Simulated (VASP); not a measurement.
**YHg: single point with PBE**

The system is YHg.

```
CELL_PARAMETERS angstrom
3.80053 0.00000 0.00000
0.00000 3.80053 0.00000
0.00000 0.00000 3.80053
ATOMIC_POSITIONS crystal
Y 0.50000 0.50000 0.50000
Hg 0.00000 0.00000 0.00000
```

| Quantity | Value |
| --- | --- |
| Program | VASP 6.6.1 |
| Task | single point |
| Functional | PBE |
| Potentials or basis | VASP PAW PBE potentials, release 64 (Y_sv, Hg) |
| Cutoff | 520 eV |
| k mesh | 12 × 12 × 12 |
| Occupations | gaussian, width 0.1 eV |
| Spin | no spin polarisation |

| Item | Value |
| --- | --- |
| Pressure | -3.4 GPa |
| Band gap on the k mesh | none (metal or under the smearing width) |

Levels at points of the mesh, in eV from the Fermi level:
```
           k point  band 9  band 10  band 11  band 12  band 13  band 14  band 15  band 16
(0.00, 0.00, 0.00)   -6.98    -6.98     0.23     0.23     3.39     3.39     3.39     4.16
(0.50, 0.00, 0.00)   -6.93    -4.89    -3.39     0.11     1.02     1.02     3.22     4.26
(0.50, 0.50, 0.00)   -6.65    -4.36    -0.53    -0.53     0.38     2.54     2.54     4.23
(0.50, 0.50, 0.50)   -6.64    -2.02    -1.71    -1.71    -1.71     4.34     4.34     4.82
```

It took 38 s on 1 thread of Intel(R) Xeon(R) 6975P-C (Granite Rapids) (shared host), peak memory 0.23 GiB.

The run has no spin-orbit coupling, so splittings on Hg are missing.
